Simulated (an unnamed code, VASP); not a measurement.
## TaSe2: VASP beside the unnamed code

Aim: how closely do two programs agree when they are given the same cell, functional and k mesh?

Method: plane waves, with VASP 6.6.1 beside it; zone-centre phonons at LDA, in the unnamed code.

## Step 1: Starting point

It takes space group P6_3/mmc (No. 194, hexagonal). The conventional cell has a = 3.397 Å, b = 3.397 Å, c = 12.213 Å, α = 90.00°, β = 90.00°, γ = 120.00°. Nearest to Ta lie 6 Se at 2.57 Å. Se has 3 Ta at 2.57 Å nearest. Farther neighbours and most contacts between anions are not listed.

Coordinates:

```cif
data_structure
_symmetry_space_group_name_H-M 'P 1'
_symmetry_Int_Tables_number 1
_cell_length_a 3.3972
_cell_length_b 3.3972
_cell_length_c 12.2134
_cell_angle_alpha 90.000
_cell_angle_beta 90.000
_cell_angle_gamma 120.000
_cell_volume 122.07
loop_
_atom_site_label
_atom_site_type_symbol
_atom_site_fract_x
_atom_site_fract_y
_atom_site_fract_z
_atom_site_occupancy
Ta1 Ta 0.00000 0.00000 0.75000 1
Ta2 Ta 0.00000 0.00000 0.25000 1
Se3 Se 0.66667 0.33333 0.88606 1
Se4 Se 0.33333 0.66667 0.38606 1
Se5 Se 0.66667 0.33333 0.61394 1
Se6 Se 0.33333 0.66667 0.11394 1
```

## Step 2: VASP: zone-centre phonons, LDA

Second derivatives magnify differences that forces hide, and they need a tight electronic threshold.

Lines of VASP's logs that name or quote its potential files are left out.

File INCAR:

```
SYSTEM = TaSe2
PREC = Accurate
ENCUT = 450
EDIFF = 1E-08
NELM = 100
ISMEAR = 1
SIGMA = 0.15
LREAL = .FALSE.
ALGO = Normal
GGA = CA
NBANDS = 29
LASPH = .TRUE.
LORBIT = 11
LWAVE = .FALSE.
LCHARG = .FALSE.
KPAR = 8
IBRION = 6
NFREE = 2
POTIM = 0.015
NSW = 1
ISIF = 2
```

File POSCAR:

```
TaSe2
1.0
    3.3971654232      0.0000000000      0.0000000000
   -1.6985827116      2.9420315574      0.0000000000
    0.0000000000      0.0000000000     12.2133567480
Ta Se
2 4
Direct
    0.0000000000      0.0000000000      0.7500000000
    0.0000000000      0.0000000000      0.2500000000
    0.6666666667      0.3333333333      0.8860642009
    0.3333333333      0.6666666667      0.3860642009
    0.6666666667      0.3333333333      0.6139357991
    0.3333333333      0.6666666667      0.1139357991
```

File KPOINTS:

```
Automatic mesh
0
Gamma
12 12 4
0 0 0
```

Potentials, in the order of the species: Ta_pv and Se (LDA family, release 64).

Command:

```bash
> mpirun -np 8 vasp_std
```

Numbers of over 12 decimals in the logs are rounded to 6 here.

The log of the run:

```text
[banner, memory and clock lines left out]
running    8 mpi-ranks, on    1 nodes
 distrk:  each k-point on    1 cores,    8 groups
 distr:  one band on    1 cores,    1 groups

 POSCAR found type information on POSCAR TaSe
 POSCAR found :  2 types and       6 ions
|                                                                             |
|           W    W    AA    RRRRR   N    N  II  N    N   GGGG   !!!           |
|           W    W   A  A   R    R  NN   N  II  NN   N  G    G  !!!           |
|           W    W  A    A  R    R  N N  N  II  N N  N  G       !!!           |
|           W WW W  AAAAAA  RRRRR   N  N N  II  N  N N  G  GGG   !            |
|           WW  WW  A    A  R   R   N   NN  II  N   NN  G    G                |
|           W    W  A    A  R    R  N    N  II  N    N   GGGG   !!!           |
|                                                                             |
|     For optimal performance we recommend to set                             |
|       NCORE = 2 up to number-of-cores-per-socket                            |
|     NCORE specifies how many cores store one orbital (NPAR=cpu/NCORE).      |
|     This setting can greatly improve the performance of VASP for DFT.       |
|     The default, NCORE=1 might be grossly inefficient on modern             |
|     multi-core architectures or massively parallel machines. Do your        |
|     Unfortunately you need to use the default for GW and RPA                |
|     calculations (for HF NCORE is supported but not extensively tested      |
|     yet).                                                                   |
|                                                                             |

 LDA part: xc-table for (Slater(with rela. corr.)+CA(PZ))
 , standard interpolation
 POSCAR, INCAR and KPOINTS ok, starting setup
 FFT: planning ... GRIDC
 FFT: planning ... GRID_SOFT
 FFT: planning ... GRID
 WAVECAR not read
 entering main loop
       N       E                     dE             d eps       ncg     rms          rms(c)
DAV:   1     0.317908961610E+03    0.31791E+03   -0.21398E+04  3506   0.131E+03
DAV:   2    -0.300937615998E+02   -0.34800E+03   -0.33788E+03  4102   0.325E+02
DAV:   3    -0.490610447502E+02   -0.18967E+02   -0.18648E+02  4143   0.695E+01
DAV:   4    -0.494386734700E+02   -0.37763E+00   -0.37530E+00  4148   0.961E+00
DAV:   5    -0.494460213023E+02   -0.73478E-02   -0.73404E-02  4110   0.123E+00    0.229E+01
DAV:   6    -0.476730687684E+02    0.17730E+01   -0.87147E+00  3939   0.145E+01    0.108E+01
DAV:   7    -0.474682101706E+02    0.20486E+00   -0.31655E+00  3928   0.700E+00    0.415E+00
DAV:   8    -0.473390241182E+02    0.12919E+00   -0.51908E-01  4211   0.378E+00    0.756E-01
DAV:   9    -0.473387757262E+02    0.24839E-03   -0.38480E-02  4164   0.900E-01    0.312E-01
DAV:  10    -0.473375313219E+02    0.12444E-02   -0.12841E-02  4299   0.624E-01    0.157E-01
DAV:  11    -0.473374305791E+02    0.10074E-03   -0.31647E-03  4124   0.284E-01    0.113E-01
DAV:  12    -0.473373460858E+02    0.84493E-04   -0.19722E-04  4098   0.827E-02    0.529E-02
DAV:  13    -0.473373300393E+02    0.16046E-04   -0.11400E-04  4190   0.515E-02    0.583E-03
DAV:  14    -0.473373302874E+02   -0.24804E-06   -0.28011E-06  4014   0.968E-03    0.318E-03
DAV:  15    -0.473373303215E+02   -0.34091E-07   -0.20532E-07  4460   0.185E-03    0.244E-03
DAV:  16    -0.473373302794E+02    0.42081E-07   -0.14448E-07  4233   0.200E-03    0.291E-04
DAV:  17    -0.473373302791E+02    0.30013E-09   -0.96252E-09  2489   0.473E-04
   1 F= -.47337330E+02 E0= -.47336605E+02  d E =-.217680E-02
[... from here on, the cycles between the ionic steps are left out ...]
   2 F= -.47335776E+02 E0= -.47335029E+02  d E =-.224097E-02
   3 F= -.47335776E+02 E0= -.47335029E+02  d E =-.224098E-02
   4 F= -.47335019E+02 E0= -.47334275E+02  d E =-.223021E-02
   5 F= -.47335019E+02 E0= -.47334275E+02  d E =-.223014E-02
   6 F= -.47336618E+02 E0= -.47335886E+02  d E =-.219757E-02
   7 F= -.47336618E+02 E0= -.47335886E+02  d E =-.219763E-02
   8 F= -.47335853E+02 E0= -.47335001E+02  d E =-.255587E-02
 Finite differences progress:
  Degree of freedom:   4/  4
  Displacement:        1/  2
  Total:               7/  8
 bond charge predicted
       N       E                     dE             d eps       ncg     rms          rms(c)
DAV:   1    -0.473337250212E+02    0.21276E-02   -0.72390E-01  4124   0.322E+00    0.475E-01
DAV:   2    -0.473387908795E+02   -0.50659E-02   -0.70831E-02  4716   0.870E-01    0.318E-01
DAV:   3    -0.473364354220E+02    0.23555E-02   -0.54585E-02  5365   0.560E-01    0.213E-01
DAV:   4    -0.473358074562E+02    0.62797E-03   -0.46495E-03  5094   0.189E-01    0.101E-01
DAV:   5    -0.473357926181E+02    0.14838E-04   -0.25891E-04  4679   0.747E-02    0.213E-02
DAV:   6    -0.473357918830E+02    0.73507E-06   -0.21750E-05  4717   0.230E-02    0.139E-02
DAV:   7    -0.473357902569E+02    0.16261E-05   -0.43345E-06  4782   0.960E-03    0.708E-03
DAV:   8    -0.473357898541E+02    0.40286E-06   -0.28780E-06  4736   0.698E-03    0.183E-03
DAV:   9    -0.473357898529E+02    0.12110E-08   -0.24386E-07  4652   0.217E-03    0.159E-03
DAV:  10    -0.473357898436E+02    0.92837E-08   -0.17856E-08  3200   0.602E-04
   9 F= -.47335790E+02 E0= -.47335175E+02  d E =-.184559E-02
 Finite differences progress:
  Degree of freedom:   4/  4
  Displacement:        2/  2
  Total:               8/  8
```

From OUTCAR (step 2):

```text
ion  position               nearest neighbor table
   1  0.000  0.000  0.750-   3 2.57   5 2.57   3 2.57   5 2.57   3 2.57   5 2.57
   2  0.000  0.000  0.250-   4 2.57   6 2.57   4 2.57   6 2.57   4 2.57   6 2.57
   3  0.667  0.333  0.886-   1 2.57   1 2.57   1 2.57
   4  0.333  0.667  0.386-   2 2.57   2 2.57   2 2.57
   5  0.667  0.333  0.614-   1 2.57   1 2.57   1 2.57
   6  0.333  0.667  0.114-   2 2.57   2 2.57   2 2.57

  LATTYP: Found a hexagonal cell.
 ALAT       =     3.3971654232
 C/A-ratio  =     3.5951610318

 Subroutine GETGRP returns: Found 24 space group operations
 (whereof 12 operations were pure point group operations)

The static configuration has the point symmetry D_3d.
 The point group associated with its full space group is D_6h.

 Found     57 irreducible k-points:

   k-points           NKPTS =     57   k-points in BZ     NKDIM =     57   number of bands    NBANDS=     29

   dimension x,y,z NGX =    24 NGY =   24 NGZ =   90
   dimension x,y,z NGXF=    48 NGYF=   48 NGZF=  180

   ENCUT  =  450.0 eV  33.07 Ry    5.75 a.u.   5.88  5.88 21.13*2*pi/ulx,y,z

   NELECT =      46.0000    total number of electrons

 k-points in reciprocal lattice and weights: Automatic mesh
   0.00000000  0.00000000  0.00000000       0.002
   0.08333333  0.00000000  0.00000000       0.010
   0.16666667  0.00000000  0.00000000       0.010
   0.25000000  0.00000000  0.00000000       0.010
   0.33333333  0.00000000  0.00000000       0.010
   0.41666667  0.00000000  0.00000000       0.010
   0.50000000  0.00000000  0.00000000       0.005
   0.08333333  0.08333333  0.00000000       0.010
   0.16666667  0.08333333  0.00000000       0.021
[...]
0.33333333  0.25000000  0.50000000       0.021
   0.33333333  0.33333333  0.50000000       0.003

 average (electrostatic) potential at core
       1 -38.3344       2 -38.3479       3 -59.2386       4 -59.2284       5 -59.2189
       6 -59.2251

 E-fermi :   4.8266

 k-point     1 :       0.0000    0.0000    0.0000
  band No.  band energies     occupation
    ...
     17       2.8486      2.00000
     18       3.8905      2.00000
     19       3.8905      2.00000
     20       3.9672      2.00000
     21       3.9672      2.00000
     22       4.9899     -0.06414
     23       5.1204     -0.01823
     24       6.2663     -0.00000
     25       7.9065      0.00000
     26       7.9065      0.00000
    ...

 k-point     2 :       0.0833    0.0000    0.0000
  band No.  band energies     occupation
    ...
     17       2.9403      2.00000
     18       3.5673      2.00000
     19       3.6888      2.00000
     20       3.8177      2.00000
     21       3.8443      2.00000
     22       4.9841     -0.05919
[...]
1.69858      0.98068     10.80682         0.000000     -0.000000      0.205395
     -0.00000      1.96135      4.71514        -0.000000     -0.000000     -0.004843
      1.69858      0.98068      7.49822        -0.000000     -0.000000     -0.037312
     -0.00000      1.96135      1.39154        -0.000000     -0.000000     -0.016416
 -----------------------------------------------------------------------------------
    total drift:                                0.000000     -0.000000      0.000049

  FREE ENERGIE OF THE ION-ELECTRON SYSTEM (eV)
  ---------------------------------------------------
  free  energy   TOTEN  =       -47.3357898436 eV

  energy  without entropy=      -47.3339442575  energy(sigma->0) =      -47.33517465

 Eigenvectors and eigenvalues of the dynamical matrix
 ----------------------------------------------------

   1 f  =    8.143698 THz    51.168364 2PiTHz  271.644526 cm-1    33.679614 meV
             X         Y         Z           dx          dy          dz
      0.000000  0.000000  9.160018    -0.000000   -0.000000    0.462367
      0.000000  0.000000  3.053339    -0.000000    0.000000   -0.462367
      1.698583  0.980677 10.821818     0.000000    0.000000   -0.378297
     -0.000000  1.961354  4.715140     0.000000   -0.000000    0.378297
      1.698583  0.980677  7.498217     0.000000    0.000000   -0.378297
     -0.000000  1.961354  1.391539     0.000000   -0.000000    0.378297

   2 f  =    7.483344 THz    47.019237 2PiTHz  249.617488 cm-1    30.948610 meV
             X         Y         Z           dx          dy          dz
      0.000000  0.000000  9.160018    -0.000000   -0.000000    0.482692
      0.000000  0.000000  3.053339    -0.000000    0.000000    0.482692
      1.698583  0.980677 10.821818     0.000000    0.000000   -0.365383
     -0.000000  1.961354  4.715140     0.000000   -0.000000   -0.365383
      1.698583  0.980677  7.498217     0.000000    0.000000   -0.365383
     -0.000000  1.961354  1.391539     0.000000   -0.000000   -0.365383

   3 f  =    7.110315 THz    44.675427 2PiTHz  237.174580 cm-1    29.405887 meV
             X         Y         Z           dx          dy          dz
      0.000000  0.000000  9.160018     0.000000    0.000000   -0.000000
      0.000000  0.000000  3.053339     0.000000   -0.000000   -0.000000
      1.698583  0.980677 10.821818    -0.000000   -0.000000   -0.500000
     -0.000000  1.961354  4.715140    -0.000000   -0.000000   -0.500000
      1.698583  0.980677  7.498217     0.000000   -0.000000    0.500000
     -0.000000  1.961354  1.391539    -0.000000    0.000000    0.500000

   4 f  =    6.865912 THz    43.139797 2PiTHz  229.022173 cm-1    28.395118 meV
             X         Y         Z           dx          dy          dz
      0.000000  0.000000  9.160018     0.000000   -0.000000   -0.000000
      0.000000  0.000000  3.053339     0.000000    0.000000   -0.000000
      1.698583  0.980677 10.821818    -0.000000    0.000000    0.500000
     -0.000000  1.961354  4.715140    -0.000000   -0.000000   -0.500000
      1.698583  0.980677  7.498217    -0.000000    0.000000   -0.500000
     -0.000000  1.961354  1.391539    -0.000000   -0.000000    0.500000

   5 f  =    6.391506 THz    40.159014 2PiTHz  213.197678 cm-1    26.433131 meV
             X         Y         Z           dx          dy          dz
      0.000000  0.000000  9.160018     0.000000   -0.482649    0.000000
      0.000000  0.000000  3.053339     0.000000   -0.482649    0.000000
      1.698583  0.980677 10.821818    -0.000000    0.365411   -0.000000
     -0.000000  1.961354  4.715140    -0.000000    0.365411   -0.000000
      1.698583  0.980677  7.498217    -0.000000    0.365411    0.000000
     -0.000000  1.961354  1.391539    -0.000000    0.365411    0.000000

   6 f  =    6.391506 THz    40.159014 2PiTHz  213.197678 cm-1    26.433131 meV
             X         Y         Z           dx          dy          dz
      0.000000  0.000000  9.160018     0.482649    0.000000    0.000000
      0.000000  0.000000  3.053339     0.482649    0.000000   -0.000000
      1.698583  0.980677 10.821818    -0.365411   -0.000000   -0.000000
     -0.000000  1.961354  4.715140    -0.365411   -0.000000    0.000000
      1.698583  0.980677  7.498217    -0.365411   -0.000000    0.000000
     -0.000000  1.961354  1.391539    -0.365411   -0.000000   -0.000000

   7 f  =    6.258337 THz    39.322288 2PiTHz  208.755635 cm-1    25.882388 meV
             X         Y         Z           dx          dy          dz
      0.000000  0.000000  9.160018     0.000002    0.477982   -0.000000
      0.000000  0.000000  3.053339    -0.000002   -0.477982   -0.000000
      1.698583  0.980677 10.821818    -0.000001   -0.368465   -0.000000
     -0.000000  1.961354  4.715140     0.000001    0.368465   -0.000000
      1.698583  0.980677  7.498217    -0.000001   -0.368465   -0.000000
     -0.000000  1.961354  1.391539     0.000001    0.368465    0.000000

   8 f  =    6.258337 THz    39.322288 2PiTHz  208.755635 cm-1    25.882388 meV
             X         Y         Z           dx          dy          dz
      0.000000  0.000000  9.160018     0.477982   -0.000002   -0.000000
      0.000000  0.000000  3.053339    -0.477982    0.000002    0.000000
      1.698583  0.980677 10.821818    -0.368465    0.000001    0.000000
     -0.000000  1.961354  4.715140     0.368465   -0.000001   -0.000000
      1.698583  0.980677  7.498217    -0.368465    0.000001   -0.000000
     -0.000000  1.961354  1.391539     0.368465   -0.000001    0.000000

   9 f  =    4.211830 THz    26.463706 2PiTHz  140.491512 cm-1    17.418720 meV
             X         Y         Z           dx          dy          dz
      0.000000  0.000000  9.160018    -0.000000   -0.000000    0.000000
      0.000000  0.000000  3.053339    -0.000000    0.000000   -0.000000
      1.698583  0.980677 10.821818    -0.000004   -0.500000    0.000000
     -0.000000  1.961354  4.715140     0.000004    0.500000   -0.000000
      1.698583  0.980677  7.498217     0.000004    0.500000    0.000000
     -0.000000  1.961354  1.391539    -0.000004   -0.500000   -0.000000

  10 f  =    4.211830 THz    26.463706 2PiTHz  140.491512 cm-1    17.418720 meV
             X         Y         Z           dx          dy          dz
      0.000000  0.000000  9.160018     0.000000    0.000000   -0.000000
      0.000000  0.000000  3.053339    -0.000000    0.000000    0.000000
      1.698583  0.980677 10.821818     0.500000   -0.000004    0.000000
     -0.000000  1.961354  4.715140    -0.500000    0.000004    0.000000
      1.698583  0.980677  7.498217    -0.500000    0.000004    0.000000
     -0.000000  1.961354  1.391539     0.500000   -0.000004    0.000000

  11 f  =    4.150774 THz    26.080084 2PiTHz  138.454926 cm-1    17.166215 meV
             X         Y         Z           dx          dy          dz
      0.000000  0.000000  9.160018    -0.000000    0.000000   -0.000000
      0.000000  0.000000  3.053339     0.000000   -0.000000   -0.000000
      1.698583  0.980677 10.821818     0.000003    0.500000   -0.000000
     -0.000000  1.961354  4.715140     0.000003    0.500000   -0.000000
      1.698583  0.980677  7.498217    -0.000003   -0.500000   -0.000000
     -0.000000  1.961354  1.391539    -0.000003   -0.500000   -0.000000

  12 f  =    4.150774 THz    26.080084 2PiTHz  138.454926 cm-1    17.166215 meV
             X         Y         Z           dx          dy          dz
      0.000000  0.000000  9.160018     0.000000    0.000000    0.000000
      0.000000  0.000000  3.053339     0.000000    0.000000   -0.000000
      1.698583  0.980677 10.821818     0.500000   -0.000003   -0.000000
     -0.000000  1.961354  4.715140     0.500000   -0.000003   -0.000000
      1.698583  0.980677  7.498217    -0.500000    0.000003   -0.000000
     -0.000000  1.961354  1.391539    -0.500000    0.000003   -0.000000

  13 f  =    1.361959 THz     8.557438 2PiTHz   45.430049 cm-1     5.632606 meV
             X         Y         Z           dx          dy          dz
      0.000000  0.000000  9.160018    -0.000000   -0.000000   -0.534992
      0.000000  0.000000  3.053339     0.000000    0.000000    0.534992
      1.698583  0.980677 10.821818    -0.000000   -0.000000   -0.326943
     -0.000000  1.961354  4.715140     0.000000    0.000000    0.326943
      1.698583  0.980677  7.498217    -0.000000   -0.000000   -0.326943
     -0.000000  1.961354  1.391539     0.000000    0.000000    0.326943
    [... 42 further lines ...]
     -0.000000  1.961354  4.715140    -0.016311   -0.340894    0.000000
      1.698583  0.980677  7.498217    -0.016311   -0.340894    0.000000
     -0.000000  1.961354  1.391539    -0.016311   -0.340894    0.000000

 ELASTIC MODULI CONTR FROM IONIC RELAXATION (kBar)
 Direction    XX          YY          ZZ          XY          YZ          ZX
 --------------------------------------------------------------------------------
 XX        -383.5755   -203.1655   -724.1385     -0.0000      0.0000     -0.0000
 YY        -203.1655   -383.5755   -724.1385      0.0000     -0.0000      0.0000
 ZZ        -724.1385   -724.1385  -1787.4208      0.0000      0.0000     -0.0000
 XY          -0.0000      0.0000      0.0000    -90.2050      0.0000      0.0000
 YZ           0.0000      0.0000      0.0000      0.0000   -621.0045     -0.0000
 ZX          -0.0000      0.0000     -0.0000      0.0000     -0.0000   -621.0045
 --------------------------------------------------------------------------------

 total charge
# of ion       s       p       d       tot
------------------------------------------
    1        0.293   6.188   2.391   8.871
    2        0.293   6.188   2.391   8.871
    3        1.474   2.377   0.061   3.913
    4        1.474   2.377   0.061   3.913
    5        1.474   2.377   0.061   3.913
    6        1.474   2.377   0.061   3.913
--------------------------------------------------
tot          6.481  21.885   5.027  33.393
```

CONTCAR:

```
TaSe2
   1.00000000000000
     3.3971654232000001    0.0000000000000000    0.0000000000000000
    -1.6985827116000001    2.9420315574000000    0.0000000000000000
     0.0000000000000000    0.0000000000000000   12.2133567480000007
  Ta              Se
     2     4
Direct
     0.0000000000000000    0.0000000000000000    0.7500000000000000
     0.0000000000000000    0.0000000000000000    0.2500000000000000
     0.6666666667000031    0.3333333332999970    0.8848360373156983
     0.3333333332999970    0.6666666667000030    0.3860642009000017
     0.6666666667000030    0.3333333332999970    0.6139357990999983
     0.3333333332999970    0.6666666667000030    0.1139357990999983
```

The last energy, forces, stress and levels in OUTCAR belong to the last displaced cell, not to the cell of POSCAR.

(Continued in part 2 of 2.)

[Lines on the potential files, build, host, timing and source positions are cut from VASP's logs without a mark.]

[Logs are printed without paths, hosts, clocks, repeated set-up lines and the standing remarks that a program may print on its own settings, such as how far it seeks lower states.]

[Hosts, paths, dates, database ids (printed as entryN), source tags and the programs' standing remarks are cut or masked in the printed files.]
